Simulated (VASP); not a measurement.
# H6C6BrN (P2_1/m) in VASP: electric field gradients with PBEsol

Aim: the electric field gradients of H6C6BrN with PBEsol.

Everything below comes from runs of VASP 6.6.1. Logs are shortened: lines on timing, memory, paths and dates and some standing lists are left out, and cuts for length are marked.

### 1 The cell of the first run

It takes space group P2_1/m (No. 11, monoclinic). Conventional cell: a = 6.189 Å, b = 6.614 Å, c = 7.835 Å, α = 90.00°, β = 93.50°, γ = 90.00°. Br (site symmetry m) has 1 C at 1.92 Å within 2.5 Å. Within 1.8 Å of N (site symmetry m) lie 2 C at 1.31 to 1.34 Å. C (site symmetry m) has 3 H at 1.10 Å and 1 C at 1.49 Å within 1.5 Å. Within 1.5 Å of C (site symmetry m) lie 1 H at 1.10 Å and 1 N at 1.34 Å and 1 C at 1.39 Å. C (site symmetry m) has 3 C at 1.39 to 1.49 Å within 1.9 Å. C (site symmetry m) has 1 H at 1.10 Å and 2 C at 1.39 to 1.40 Å within 1.5 Å. C (site symmetry m) has 1 H at 1.09 Å and 2 C at 1.39 Å within 1.5 Å. C (site symmetry m) has 1 N at 1.31 Å and 1 C at 1.39 Å within 1.8 Å.

### 2 Electric field gradients, PBEsol

The input, INCAR:

```
SYSTEM = H6C6BrN
ALGO = Normal
EDIFF = 1E-8
ENCUT = 520
GGA = PS
ISIF = 2
ISMEAR = 0
LASPH = .TRUE.
LCHARG = .FALSE.
LEFG = .TRUE.
LREAL = Auto
LWAVE = .FALSE.
NBANDS = 62
NELM = 80
PREC = Accurate
SIGMA = 0.01
```

The input, KPOINTS:

```
k-points
0
G
  3 3 3
  0 0 0
```

The input, POSCAR:

```
H6C6BrN
1.0
    6.1889000000      0.0000000000      0.0000000000
    0.0000000000      6.6140000000      0.0000000000
   -0.4787247811      0.0000000000      7.8203610904
Br N C H
2 2 12 12
Direct
    0.7144172771      0.7500000000      0.9700306460
    0.2855827229      0.2500000000      0.0299693540
    0.6308940729      0.7500000000      0.6191978789
    0.3691059271      0.2500000000      0.3808021211
    0.1520973379      0.7500000000      0.2981914281
    0.8479026621      0.2500000000      0.7018085719
    0.5062482395      0.7500000000      0.4727960821
    0.4937517605      0.2500000000      0.5272039179
    0.2806371392      0.7500000000      0.4656494292
    0.7193628608      0.2500000000      0.5343505708
    0.1818279711      0.7500000000      0.6217729658
    0.8181720289      0.2500000000      0.3782270342
    0.3085712758      0.7500000000      0.7744315865
    0.6914287242      0.2500000000      0.2255684135
    0.5321823014      0.7500000000      0.7630806155
    0.4678176986      0.2500000000      0.2369193845
    0.9527097882      0.3847955487      0.7144972099
    0.0472902118      0.8847955487      0.2855027901
    0.0472902118      0.6152044513      0.2855027901
    0.9527097882      0.1152044513      0.7144972099
    0.2591033309      0.7500000000      0.1910276416
    0.7408966691      0.2500000000      0.8089723584
    0.5918957373      0.7500000000      0.3541212900
    0.4081042627      0.2500000000      0.6458787100
    0.0038868316      0.7500000000      0.6241252214
    0.9961131684      0.2500000000      0.3758747786
    0.2359159440      0.7500000000      0.8980099622
    0.7640840560      0.2500000000      0.1019900378
```

Potentials or basis: VASP PAW PBE potentials, release 64 (Br, N, C, H).

Launch:

```console
> cat potpaw_PBE.64/Br/POTCAR potpaw_PBE.64/N/POTCAR potpaw_PBE.64/C/POTCAR potpaw_PBE.64/H/POTCAR > POTCAR
> mpirun -np 1 vasp_std > vasp.out
```

OUTCAR:

```text
SYSTEM = H6C6BrN
   EDIFF = 1E-8
   ENCUT = 520
   GGA = PS
   ISIF = 2
   ISMEAR = 0
   LASPH = .TRUE.
   LREAL = Auto
   NELM = 80
   PREC = Accurate

 ion  position               nearest neighbor table
   1  0.714  0.750  0.970-  15 1.92
   2  0.286  0.250  0.030-  16 1.92
   3  0.631  0.750  0.619-  15 1.31   7 1.34
   4  0.369  0.250  0.381-  16 1.31   8 1.34
   5  0.152  0.750  0.298-  21 1.10  19 1.10  18 1.10   9 1.49
   6  0.848  0.250  0.702-  22 1.10  20 1.10  17 1.10  10 1.49
   7  0.506  0.750  0.473-  23 1.10   3 1.34   9 1.39
   8  0.494  0.250  0.527-  24 1.10   4 1.34  10 1.39
   9  0.281  0.750  0.466-   7 1.39  11 1.40   5 1.49
  10  0.719  0.250  0.534-   8 1.39  12 1.40   6 1.49
  11  0.182  0.750  0.622-  25 1.10  13 1.39   9 1.40
  12  0.818  0.250  0.378-  26 1.10  14 1.39  10 1.40
  13  0.309  0.750  0.774-  27 1.09  11 1.39  15 1.39
  14  0.691  0.250  0.226-  28 1.09  12 1.39  16 1.39
  15  0.532  0.750  0.763-   3 1.31  13 1.39   1 1.92
  16  0.468  0.250  0.237-   4 1.31  14 1.39   2 1.92
  17  0.953  0.385  0.714-   6 1.10
  18  0.047  0.885  0.286-   5 1.10
  19  0.047  0.615  0.286-   5 1.10
  20  0.953  0.115  0.714-   6 1.10
  21  0.259  0.750  0.191-   5 1.10
  22  0.741  0.250  0.809-   6 1.10
  23  0.592  0.750  0.354-   7 1.10
  24  0.408  0.250  0.646-   8 1.10
  25  0.004  0.750  0.624-  11 1.10
  26  0.996  0.250  0.376-  12 1.10
  27  0.236  0.750  0.898-  13 1.09
  28  0.764  0.250  0.102-  14 1.09

  LATTYP: Found a simple monoclinic cell.
 ALAT       =     6.1889000000
 B/A-ratio  =     1.0686874889
 C/A-ratio  =     1.2659761832
 COS(beta)  =    -0.0611008017

  Lattice vectors:

 A1 = (   6.1889000000,   0.0000000000,   0.0000000000)
 A2 = (   0.0000000000,   6.6140000000,   0.0000000000)
 A3 = (  -0.4787247811,   0.0000000000,   7.8203610904)

Analysis of symmetry for initial positions (statically):
=====================================================================
 Subroutine PRICEL returns:
 Original cell was already a primitive cell.

 Routine SETGRP: Setting up the symmetry group for a
 simple monoclinic supercell.

 Subroutine GETGRP returns: Found  4 space group operations
 (whereof  2 operations were pure point group operations)
 out of a pool of  4 trial point group operations.

The static configuration has the point symmetry S_2 .
 The point group associated with its full space group is C_2h.

Analysis of symmetry for dynamics (positions and initial velocities):
=====================================================================
 Subroutine PRICEL returns:
 Original cell was already a primitive cell.

 Routine SETGRP: Setting up the symmetry group for a
 simple monoclinic supercell.

 Subroutine GETGRP returns: Found  4 space group operations
 (whereof  2 operations were pure point group operations)
 out of a pool of  4 trial point group operations.

The dynamic configuration has the point symmetry S_2 .
 The point group associated with its full space group is C_2h.

 Subroutine INISYM returns: Found  4 space group operations
 (whereof  2 operations are pure point group operations),
 and found     1 'primitive' translations

----------------------------------------------------------------------------------------

                                     Primitive cell

  volume of cell :     320.1138

  direct lattice vectors                    reciprocal lattice vectors
     6.188900000  0.000000000  0.000000000     0.161579602  0.000000000  0.009891124
     0.000000000  6.614000000  0.000000000     0.000000000  0.151194436  0.000000000
    -0.478724781  0.000000000  7.820361090     0.000000000  0.000000000  0.127871333

  length of vectors
     6.188900000  6.614000000  7.835000000     0.161882063  0.151194436  0.127871333

  position of ions in fractional coordinates (direct lattice)
     0.714417277  0.750000000  0.970030646
     0.285582723  0.250000000  0.029969354
     0.630894073  0.750000000  0.619197879
     0.369105927  0.250000000  0.380802121
     0.152097338  0.750000000  0.298191428
     0.847902662  0.250000000  0.701808572
[... 119 lines left out ...]
   TEBEG  =    0.0;   TEEND  =   0.0 temperature during run
   PSTRESS=    0.0 pullay stress
   NELECT =      84.0000    total number of electrons
   NUPDOWN=      -1.0000    fix difference up-down
   EMIN   =  10.00;   EMAX   =-10.00  energy-range for DOS
   EFERMI =   0.00;   METHOD = LEGACY
   ISMEAR =     0;   SIGMA  =   0.01  broadening in eV -4-tet -1-fermi 0-gaus
   EFERMI_NEDOS =   21; number of points for ismear=-14 and -15
   IALGO  =     38    algorithm
   IMIX   =      4    mixing-type and parameters
     AMIX     =   0.40;   BMIX     =  1.00
     AMIX_MAG =   1.60;   BMIX_MAG =  1.00
  volume/ion in A,a.u.               =      11.43        77.15
  Fermi-wavevector in a.u.,A,eV,Ry     =   1.048093  1.980608 14.945982  1.098499
  Thomas-Fermi vector in A             =   2.183000
   LORBIT       =      0    0 simple, 1 ext, 2 COOP (PROOUT), +10 PAW based schemes
   GGA     = PS    functional components
   LHFCALC =     F    Hartree Fock is set to
   AEXX    =    0.0000 exact exchange contribution
   IVDW    =     0    specifies the selected vdW correction
   LEPSILON=     F    determine dielectric tensor
   LRPA    =     F    only Hartree local field effects (RPA)
 non-spin polarized calculation
 Gauss-broadening in eV      SIGMA  =   0.01
  energy-cutoff  :      520.00
  volume of cell :      320.11
 maximum number of plane-waves:      8641
 NGX is ok and might be reduce to    48
   NGX = 23   NGY = 25   NGZ = 29

 number of electron      83.9999991 magnetization

 Free energy of the ion-electron system (eV)
  ---------------------------------------------------
  ext. energy  EPLUGINS =         0.00000000
  ---------------------------------------------------
  free energy    TOTEN  =      -176.54360098 eV

  energy without entropy =     -176.54360098  energy(sigma->0) =     -176.54360098

 E-fermi :  -0.8461     XC(G=0):  -8.0811

 val. band max:       -0.8989053779   @ k =   0.0000   0.0000   0.0000
 cond. band min:       2.7884825114   @ k =   0.0000   0.3333   0.0000
 fundamental gap:      3.6873878893
 Fermi energy:        -0.8460872837

 k-point     1 :       0.0000    0.0000    0.0000
  band No.  band energies     occupation
      1     -19.1564      2.00000
      2     -19.0546      2.00000
      3     -15.7759      2.00000
      4     -15.6992      2.00000
      5     -15.2661      2.00000
      6     -15.2627      2.00000
[... 559 lines left out ...]
     53       6.6384      0.00000
     54       6.9017      0.00000
 [bands above 54 left out]

------------------------ aborting loop because EDIFF is reached ----------------------------------------

  FORCE on cell =-STRESS in cart. coord.  units (eV):
  Direction    XX          YY          ZZ          XY          YZ          ZX
  --------------------------------------------------------------------------------------
  -------------------------------------------------------------------------------------
  Total       -0.0776198      0.5803430      0.6064947      0.0000000      0.0000000     -0.0881678
  in kB       -0.3884889      2.9046306      3.0355202      0.0000000      0.0000000     -0.4412820
  external PRESSURE =       1.8505539 kB  Pullay stress =       0.0000000 kB

 VOLUME and BASIS-vectors are now :
 -----------------------------------------------------------------------------
  energy-cutoff  :      520.00
  volume of cell :      320.11
      direct lattice vectors                 reciprocal lattice vectors
     6.188900000  0.000000000  0.000000000     0.161579602  0.000000000  0.009891124
     0.000000000  6.614000000  0.000000000     0.000000000  0.151194436  0.000000000
    -0.478724781  0.000000000  7.820361090     0.000000000  0.000000000  0.127871333

 POSITION                                       TOTAL-FORCE (eV/Angst)
 -----------------------------------------------------------------------------------
      3.95708      4.96050      7.58599        -0.017311      0.000000     -0.015399
      1.75310      1.65350      0.23437         0.017311      0.000000      0.015399
      3.60811      4.96050      4.84235        -0.029035      0.000000      0.001760
      2.10206      1.65350      2.97801         0.029035      0.000000     -0.001760
      0.79856      4.96050      2.33196         0.003672      0.000000     -0.000035
      4.91161      1.65350      5.48840        -0.003672      0.000000      0.000035
[... 20 lines left out ...]
      1.03016      4.96050      7.02276        -0.017247      0.000000      0.016105
      4.68001      1.65350      0.79760         0.017247      0.000000     -0.016105
 -----------------------------------------------------------------------------------
    total drift:                                0.000000      0.000000     -0.000000

  FREE ENERGIE OF THE ION-ELECTRON SYSTEM (eV)
  ---------------------------------------------------
  free  energy   TOTEN  =      -176.5436009831 eV

  energy  without entropy=     -176.5436009831  energy(sigma->0) =     -176.54360098

 Electric field gradients (V/A^2)
---------------------------------------------------------------------
 ion       V_xx      V_yy      V_zz      V_xy      V_xz      V_yz
---------------------------------------------------------------------
   1     -61.502  -302.199   363.701    -0.000   474.896    -0.000
   2     -61.502  -302.199   363.701     0.000   474.896    -0.000
   3     -89.300    57.474    31.827     0.000     3.977     0.000
   4     -89.300    57.474    31.827     0.000     3.977     0.000
   5      -1.781    -3.032     4.813    -0.000     4.983    -0.000
   6      -1.781    -3.032     4.813     0.000     4.983    -0.000
[... 20 lines left out ...]
  27      -4.312   -14.739    19.051    -0.000   -16.802    -0.000
  28      -4.312   -14.739    19.051     0.000   -16.802    -0.000
---------------------------------------------------------------------

 Electric field gradients after diagonalization (V/A^2)
 (convention: |V_zz| > |V_xx| > |V_yy|)
----------------------------------------------------------------------
 ion       V_xx      V_yy      V_zz     asymmetry (V_yy - V_xx)/ V_zz
----------------------------------------------------------------------
   1    -369.214  -302.199   671.413       0.100
   2    -369.214  -302.199   671.413       0.100
   3      57.474    31.957   -89.431       0.285
   4      57.474    31.957   -89.431       0.285
   5      -4.459    -3.032     7.491       0.191
   6      -4.459    -3.032     7.491       0.191
[... 20 lines left out ...]
  27     -14.739   -13.095    27.834       0.059
  28     -14.739   -13.095    27.834       0.059
----------------------------------------------------------------------

           NMR quadrupolar parameters

 Cq : quadrupolar parameter    Cq=e*Q*V_zz/h
 eta: asymmetry parameters     (V_yy - V_xx)/ V_zz
 Q  : nuclear electric quadrupole moment in mb (millibarn)
----------------------------------------------------------------------
 ion       Cq(MHz)       eta       Q (mb)
----------------------------------------------------------------------
   1       1.623       0.100       1.000
   2       1.623       0.100       1.000
   3      -0.216       0.285       1.000
   4      -0.216       0.285       1.000
   5       0.018       0.191       1.000
   6       0.018       0.191       1.000
[... 20 lines left out ...]
  27       0.067       0.059       1.000
  28       0.067       0.059       1.000
----------------------------------------------------------------------
```

Wall time 7.1 min (1 thread of AMD EPYC 7R43 (Zen 3), shared host); peak memory 0.4 GiB.

Results:

- Free energy: -176.5436 eV
- Pressure: 0.2 GPa
- Largest force: 0.072 eV/Å
- Band gap on the k mesh: 3.69 eV (least direct gap 3.75 eV)
- Largest electric field gradient by atom: Br +671.4; N -89.4; C +7.5, +31.3, +36.8, +43.0, +32.9, -33.6 (each value once); H +26.8, +27.0, +24.1, +27.8 (each value once) V/Å²

Forces in eV/Å, atoms in the order of the input:
```
Br  -0.017  0.000 -0.015
Br   0.017  0.000  0.015
N   -0.029  0.000  0.002
N    0.029  0.000 -0.002
C    0.004  0.000  0.000
C   -0.004  0.000  0.000
C    0.054  0.000  0.047
C   -0.054  0.000 -0.047
C   -0.009  0.000 -0.024
C    0.009  0.000  0.024
C   -0.018  0.000  0.001
C    0.018  0.000 -0.001
C   -0.015  0.000  0.027
C    0.015  0.000 -0.027
C    0.059  0.000 -0.021
C   -0.059  0.000  0.021
H    0.011  0.018  0.002
H   -0.011  0.018 -0.002
H   -0.011 -0.018 -0.002
H    0.011 -0.018  0.002
H    0.021  0.000 -0.018
H   -0.021  0.000  0.018
H    0.015  0.000 -0.015
H   -0.015  0.000  0.015
H   -0.007  0.000 -0.002
H    0.007  0.000  0.002
H   -0.017  0.000  0.016
H    0.017  0.000 -0.016
```

Electric field gradients, principal values (V/Å²):
```
atom     least    middle  greatest (by size)
1 Br  -302.199  -369.214             671.413
2 Br  -302.199  -369.214             671.413
 3 N    31.957    57.474             -89.431
 4 N    31.957    57.474             -89.431
 5 C    -3.032    -4.459               7.491
 6 C    -3.032    -4.459               7.491
 7 C    -5.469   -25.858              31.327
 8 C    -5.469   -25.858              31.327
 9 C   -14.289   -22.496              36.785
10 C   -14.289   -22.496              36.785
11 C   -20.266   -22.757              43.023
12 C   -20.266   -22.757              43.023
13 C   -12.240   -20.692              32.932
14 C   -12.240   -20.692              32.932
15 C    11.489    22.065             -33.554
16 C    11.489    22.065             -33.554
17 H   -12.963   -13.787              26.751
18 H   -12.963   -13.787              26.751
19 H   -12.963   -13.787              26.751
20 H   -12.963   -13.787              26.751
21 H   -12.887   -14.160              27.047
22 H   -12.887   -14.160              27.047
23 H   -12.338   -14.412              26.750
24 H   -12.338   -14.412              26.750
25 H   -11.514   -12.559              24.073
26 H   -11.514   -12.559              24.073
27 H   -13.095   -14.739              27.834
28 H   -13.095   -14.739              27.834
```

Caveat: this functional lacks dispersion, which holds the molecules together, so the pressure and a relaxed volume are unreliable; without QUAD_EFG the Cq values of the log hold for a quadrupole moment of 1 mb, not for the nuclei; the PAW data sets were made with another functional, which shifts forces and pressure a little. A k mesh can miss the band edges.
